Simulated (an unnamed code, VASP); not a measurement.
# Na2SO4: VASP beside the unnamed code

One calculation is typed for both programs; each brings its own data sets and cutoff. How far apart do they land?

Main program and level: unnamed code; plane waves, with VASP 6.6.1 beside it; single point at LDA.

The database entry behind the starting cell is an old determination (1940), so it need not match the best structure at ambient conditions.

## 1. Starting point

Symmetry: Cmcm, No. 63, orthorhombic system. Conventional cell: a = 5.590 Å, b = 8.930 Å, c = 6.980 Å, α = 90.00°, β = 90.00°, γ = 90.00°. Nearest to S lie 4 O at 1.51 to 1.52 Å. Nearest to Na lie 6 O at 2.29 to 2.39 Å. Nearest to Na lie 6 O at 2.32 to 2.81 Å. Nearest to O lie 1 S at 1.51 Å and 2 Na at 2.29 to 2.32 Å. O has 1 S at 1.52 Å and 4 Na at 2.39 to 2.81 Å nearest. Farther neighbours and most contacts between anions are not listed.

## 2. VASP: single point, LDA

With cell and atoms fixed, the geometry can't cause a difference; cores, projectors, grids and the points listed under the comparison can.

Lines of VASP's logs that name or quote its potential files are left out.

File INCAR:

```
SYSTEM = Na2SO4
PREC = Accurate
ENCUT = 520
EDIFF = 1E-07
NELM = 100
ISMEAR = 0
SIGMA = 0.01
LREAL = .FALSE.
ALGO = Normal
GGA = CA
NBANDS = 58
LORBIT = 11
LWAVE = .FALSE.
LCHARG = .FALSE.
KPAR = 4
NCORE = 2
```

File POSCAR:

```
Na2SO4
1.0
    2.7950000000     -4.4650000000      0.0000000000
    2.7950000000      4.4650000000      0.0000000000
    0.0000000000      0.0000000000      6.9800000000
S Na O
2 4 8
Direct
    0.8470000000      0.1530000000      0.7500000000
    0.1530000000      0.8470000000      0.2500000000
    0.5000000000      0.5000000000      0.5000000000
    0.5000000000      0.5000000000      0.0000000000
    0.1850000000      0.8150000000      0.7500000000
    0.8150000000      0.1850000000      0.2500000000
    0.2500000000      0.7500000000      0.4280000000
    0.7500000000      0.2500000000      0.9280000000
    0.7500000000      0.2500000000      0.5720000000
    0.2500000000      0.7500000000      0.0720000000
    0.2730000000      0.1670000000      0.2500000000
    0.7270000000      0.8330000000      0.7500000000
    0.1670000000      0.2730000000      0.7500000000
    0.8330000000      0.7270000000      0.2500000000
```

File KPOINTS:

```
Automatic mesh
0
Gamma
4 4 3
0 0 0
```

Potentials, in the order of the species: S, Na_pv and O (PBE family, release 64).

Command:

```bash
$ mpirun -np 8 vasp_std
```

Numbers of over 12 decimals in the logs are rounded to 6 here.

The program printed:

```text
[banner, memory and clock lines left out]
running    8 mpi-ranks, on    1 nodes
 distrk:  each k-point on    2 cores,    4 groups
 distr:  one band on    2 cores,    1 groups

 POSCAR found type information on POSCAR S NaO
 POSCAR found :  3 types and      14 ions
|                                                                             |
|               ----> ADVICE to this user running VASP <----                  |
|                                                                             |
|     You enforced a specific xc type in the INCAR file but a different       |
|     [... a line on the potential file left out ...]
|     I HOPE YOU KNOW WHAT YOU ARE DOING!                                     |
|                                                                             |

 LDA part: xc-table for (Slater(with rela. corr.)+CA(PZ))
 , standard interpolation
 POSCAR, INCAR and KPOINTS ok, starting setup
 FFT: planning ... GRIDC
 FFT: planning ... GRID_SOFT
 FFT: planning ... GRID
 WAVECAR not read
 entering main loop
       N       E                     dE             d eps       ncg     rms          rms(c)
DAV:   1     0.113497651904E+04    0.11350E+04   -0.43545E+04  1624   0.174E+03
DAV:   2     0.766406826011E+02   -0.10583E+04   -0.99939E+03  1808   0.487E+02
DAV:   3    -0.884447109238E+02   -0.16509E+03   -0.16208E+03  1764   0.200E+02
DAV:   4    -0.974604515477E+02   -0.90157E+01   -0.88913E+01  2102   0.497E+01
DAV:   5    -0.977321266210E+02   -0.27168E+00   -0.27003E+00  2064   0.873E+00    0.528E+01
DAV:   6    -0.866453076270E+02    0.11087E+02   -0.34415E+01  2406   0.372E+01    0.210E+01
DAV:   7    -0.869124950214E+02   -0.26719E+00   -0.52219E+00  2054   0.960E+00    0.125E+01
DAV:   8    -0.868286626967E+02    0.83832E-01   -0.32089E-01  2168   0.311E+00    0.216E+00
DAV:   9    -0.868189960829E+02    0.96666E-02   -0.55986E-02  1958   0.121E+00    0.126E+00
DAV:  10    -0.868186151055E+02    0.38098E-03   -0.33149E-03  2000   0.324E-01    0.308E-01
DAV:  11    -0.868184518299E+02    0.16328E-03   -0.95600E-04  2158   0.155E-01    0.552E-02
DAV:  12    -0.868184553737E+02   -0.35439E-05   -0.75108E-05  2136   0.567E-02    0.401E-02
DAV:  13    -0.868184557779E+02   -0.40412E-06   -0.44368E-06  2070   0.128E-02    0.269E-02
DAV:  14    -0.868184553317E+02    0.44614E-06   -0.26288E-06  2200   0.930E-03    0.318E-03
DAV:  15    -0.868184552724E+02    0.59361E-07   -0.31714E-07  1648   0.467E-03
   1 F= -.86818455E+02 E0= -.86818455E+02  d E =-.727810E-42
```

Parts of OUTCAR (step 2):

```text
ion  position               nearest neighbor table
   1  0.847  0.153  0.750-   8 1.51   9 1.51  12 1.52  13 1.52
   2  0.153  0.847  0.250-   7 1.51  10 1.51  11 1.52  14 1.52
   3  0.500  0.500  0.500-   7 2.29   9 2.29
   4  0.500  0.500  0.000-   8 2.29  10 2.29
   5  0.185  0.815  0.750-   7 2.32  10 2.32
   6  0.815  0.185  0.250-   8 2.32   9 2.32
   7  0.250  0.750  0.428-   2 1.51   3 2.29   5 2.32
   8  0.750  0.250  0.928-   1 1.51   4 2.29   6 2.32
   9  0.750  0.250  0.572-   1 1.51   3 2.29   6 2.32
  10  0.250  0.750  0.072-   2 1.51   4 2.29   5 2.32
  11  0.273  0.167  0.250-   2 1.52
  12  0.727  0.833  0.750-   1 1.52
  13  0.167  0.273  0.750-   1 1.52
  14  0.833  0.727  0.250-   2 1.52

  LATTYP: Found a base centered orthorhombic cell.
 ALAT       =     5.5900000000
 B/A-ratio  =     1.5974955277
 C/A-ratio  =     1.2486583184

 Subroutine GETGRP returns: Found  8 space group operations
 (whereof  4 operations were pure point group operations)

The static configuration has the point symmetry C_2h.
 The point group associated with its full space group is D_2h.

 Found     14 irreducible k-points:

   k-points           NKPTS =     14   k-points in BZ     NKDIM =     14   number of bands    NBANDS=     58

   dimension x,y,z NGX =    40 NGY =   40 NGZ =   54
   dimension x,y,z NGXF=    80 NGYF=   80 NGZF=  108

   ENCUT  =  520.0 eV  38.22 Ry    6.18 a.u.   9.79  9.79 12.98*2*pi/ulx,y,z

   NELECT =      88.0000    total number of electrons

 k-points in reciprocal lattice and weights: Automatic mesh
   0.00000000  0.00000000  0.00000000       0.021
   0.25000000  0.00000000  0.00000000       0.083
   0.50000000  0.00000000  0.00000000       0.042
   0.25000000  0.25000000  0.00000000       0.042
   0.50000000  0.25000000  0.00000000       0.083
  -0.25000000  0.25000000  0.00000000       0.042
   0.50000000  0.50000000  0.00000000       0.021
   0.00000000  0.00000000  0.33333333       0.042
   0.25000000  0.00000000  0.33333333       0.167
[...]
-0.25000000  0.25000000  0.33333333       0.083
   0.50000000  0.50000000  0.33333333       0.042

 average (electrostatic) potential at core
       1 -93.6757       2 -93.6757       3 -45.0027       4 -45.0027       5 -45.6048
       6 -45.6048       7 -72.9467       8 -72.9467       9 -72.9467      10 -72.9467
      11 -73.0987      12 -73.0987      13 -73.0987      14 -73.0987

 E-fermi :   0.6058

 k-point     1 :       0.0000    0.0000    0.0000
  band No.  band energies     occupation
    ...
     40      -0.0506      2.00000
     41      -0.0189      2.00000
     42       0.1991      2.00000
     43       0.2702      2.00000
     44       0.3071      2.00000
     45       5.2369      0.00000
     46       7.8656      0.00000
     47       8.0264      0.00000
     48       8.3346      0.00000
     49       8.9978      0.00000
    ...

 k-point     2 :       0.2500    0.0000    0.0000
  band No.  band energies     occupation
    ...
     40      -0.0310      2.00000
     41       0.0045      2.00000
     42       0.0702      2.00000
     43       0.0884      2.00000
     44       0.2870      2.00000
     45       5.9330      0.00000
     46       7.9580      0.00000
     47       8.2495      0.00000
     48       8.5019      0.00000
     49       8.8501      0.00000
    ...

 k-point     3 :       0.5000    0.0000    0.0000
  band No.  band energies     occupation
    ...
     40      -0.2102      2.00000
     41      -0.0582      2.00000
     42       0.1045      2.00000
     43       0.1879      2.00000
     44       0.1913      2.00000
     45       6.9207      0.00000
     46       7.7173      0.00000
     47       8.1410      0.00000
     48       8.6762      0.00000
     49       8.9789      0.00000
    ...

  Total       -6.7379587     -8.5071949    -11.0400812      0.0000000     -0.0000000      0.0000000
  in kB      -61.9655392    -78.2362944   -101.5299459      0.0000000     -0.0000000      0.0000000
  external PRESSURE =     -80.5772599 kB  Pullay stress =       0.0000000 kB

  energy-cutoff  :      520.00
  volume of cell :      174.22
      direct lattice vectors                 reciprocal lattice vectors
     2.795000000 -4.465000000  0.000000000     0.178890877 -0.111982083  0.000000000
     2.795000000  4.465000000  0.000000000     0.178890877  0.111982083  0.000000000
     0.000000000  0.000000000  6.980000000     0.000000000  0.000000000  0.143266476

 POSITION                                       TOTAL-FORCE (eV/Angst)
 -----------------------------------------------------------------------------------
      2.79500     -3.09871      5.23500         0.000000      0.407622      0.000000
      2.79500      3.09871      1.74500         0.000000     -0.407622      0.000000
      2.79500      0.00000      3.49000        -0.000000      0.000000      0.000000
      2.79500      0.00000      0.00000         0.000000      0.000000      0.000000
      2.79500      2.81295      5.23500         0.000000     -0.007784      0.000000
      2.79500     -2.81295      1.74500         0.000000      0.007784      0.000000
      2.79500      2.23250      2.98744         0.000000      1.004169     -1.636118
      2.79500     -2.23250      6.47744         0.000000     -1.004169     -1.636118
      2.79500     -2.23250      3.99256         0.000000     -1.004169      1.636118
      2.79500      2.23250      0.50256         0.000000      1.004169      1.636118
      1.22980     -0.47329      1.74500        -0.988548     -0.739995      0.000000
      4.36020      0.47329      5.23500         0.988548      0.739995     -0.000000
      1.22980      0.47329      5.23500        -0.988548      0.739995      0.000000
      4.36020     -0.47329      1.74500         0.988548     -0.739995     -0.000000
 -----------------------------------------------------------------------------------
    total drift:                                0.000000     -0.000000     -0.000000

  FREE ENERGIE OF THE ION-ELECTRON SYSTEM (eV)
  ---------------------------------------------------
  free  energy   TOTEN  =       -86.8184552724 eV

  energy  without entropy=      -86.8184552724  energy(sigma->0) =      -86.81845527

 total charge
# of ion       s       p       d       tot
------------------------------------------
    1        1.216   2.199   0.000   3.416
    2        1.216   2.199   0.000   3.416
    3        0.049   5.993   0.000   6.042
    4        0.049   5.993   0.000   6.042
    5        0.042   5.983   0.000   6.025
    6        0.042   5.983   0.000   6.025
    7        1.566   3.522   0.000   5.088
    8        1.566   3.522   0.000   5.088
    9        1.566   3.522   0.000   5.088
   10        1.566   3.522   0.000   5.088
   11        1.563   3.527   0.000   5.090
   12        1.563   3.527   0.000   5.090
   13        1.563   3.527   0.000   5.090
   14        1.563   3.527   0.000   5.090
--------------------------------------------------
tot         15.131  56.545   0.000  71.676

[... 3 further parts left out ...]
```

The PAW data sets were made with PBE, though LDA sets exist; this is a small mismatch.

[end of part 1 of 2]

[Lines on the potential files, build, host, timing and source positions are cut from VASP's logs without a mark.]

[Logs are printed without paths, hosts, clocks, repeated set-up lines and the standing remarks that a program may print on its own settings, such as how far it seeks lower states.]

[Hosts, paths, dates, database ids (printed as entryN), source tags and the programs' standing remarks are cut or masked in the printed files.]

[VASP's PBE data sets in a run with another functional are called a small mismatch above; for pressures it isn't always small: they can move by 1 GPa and more.]
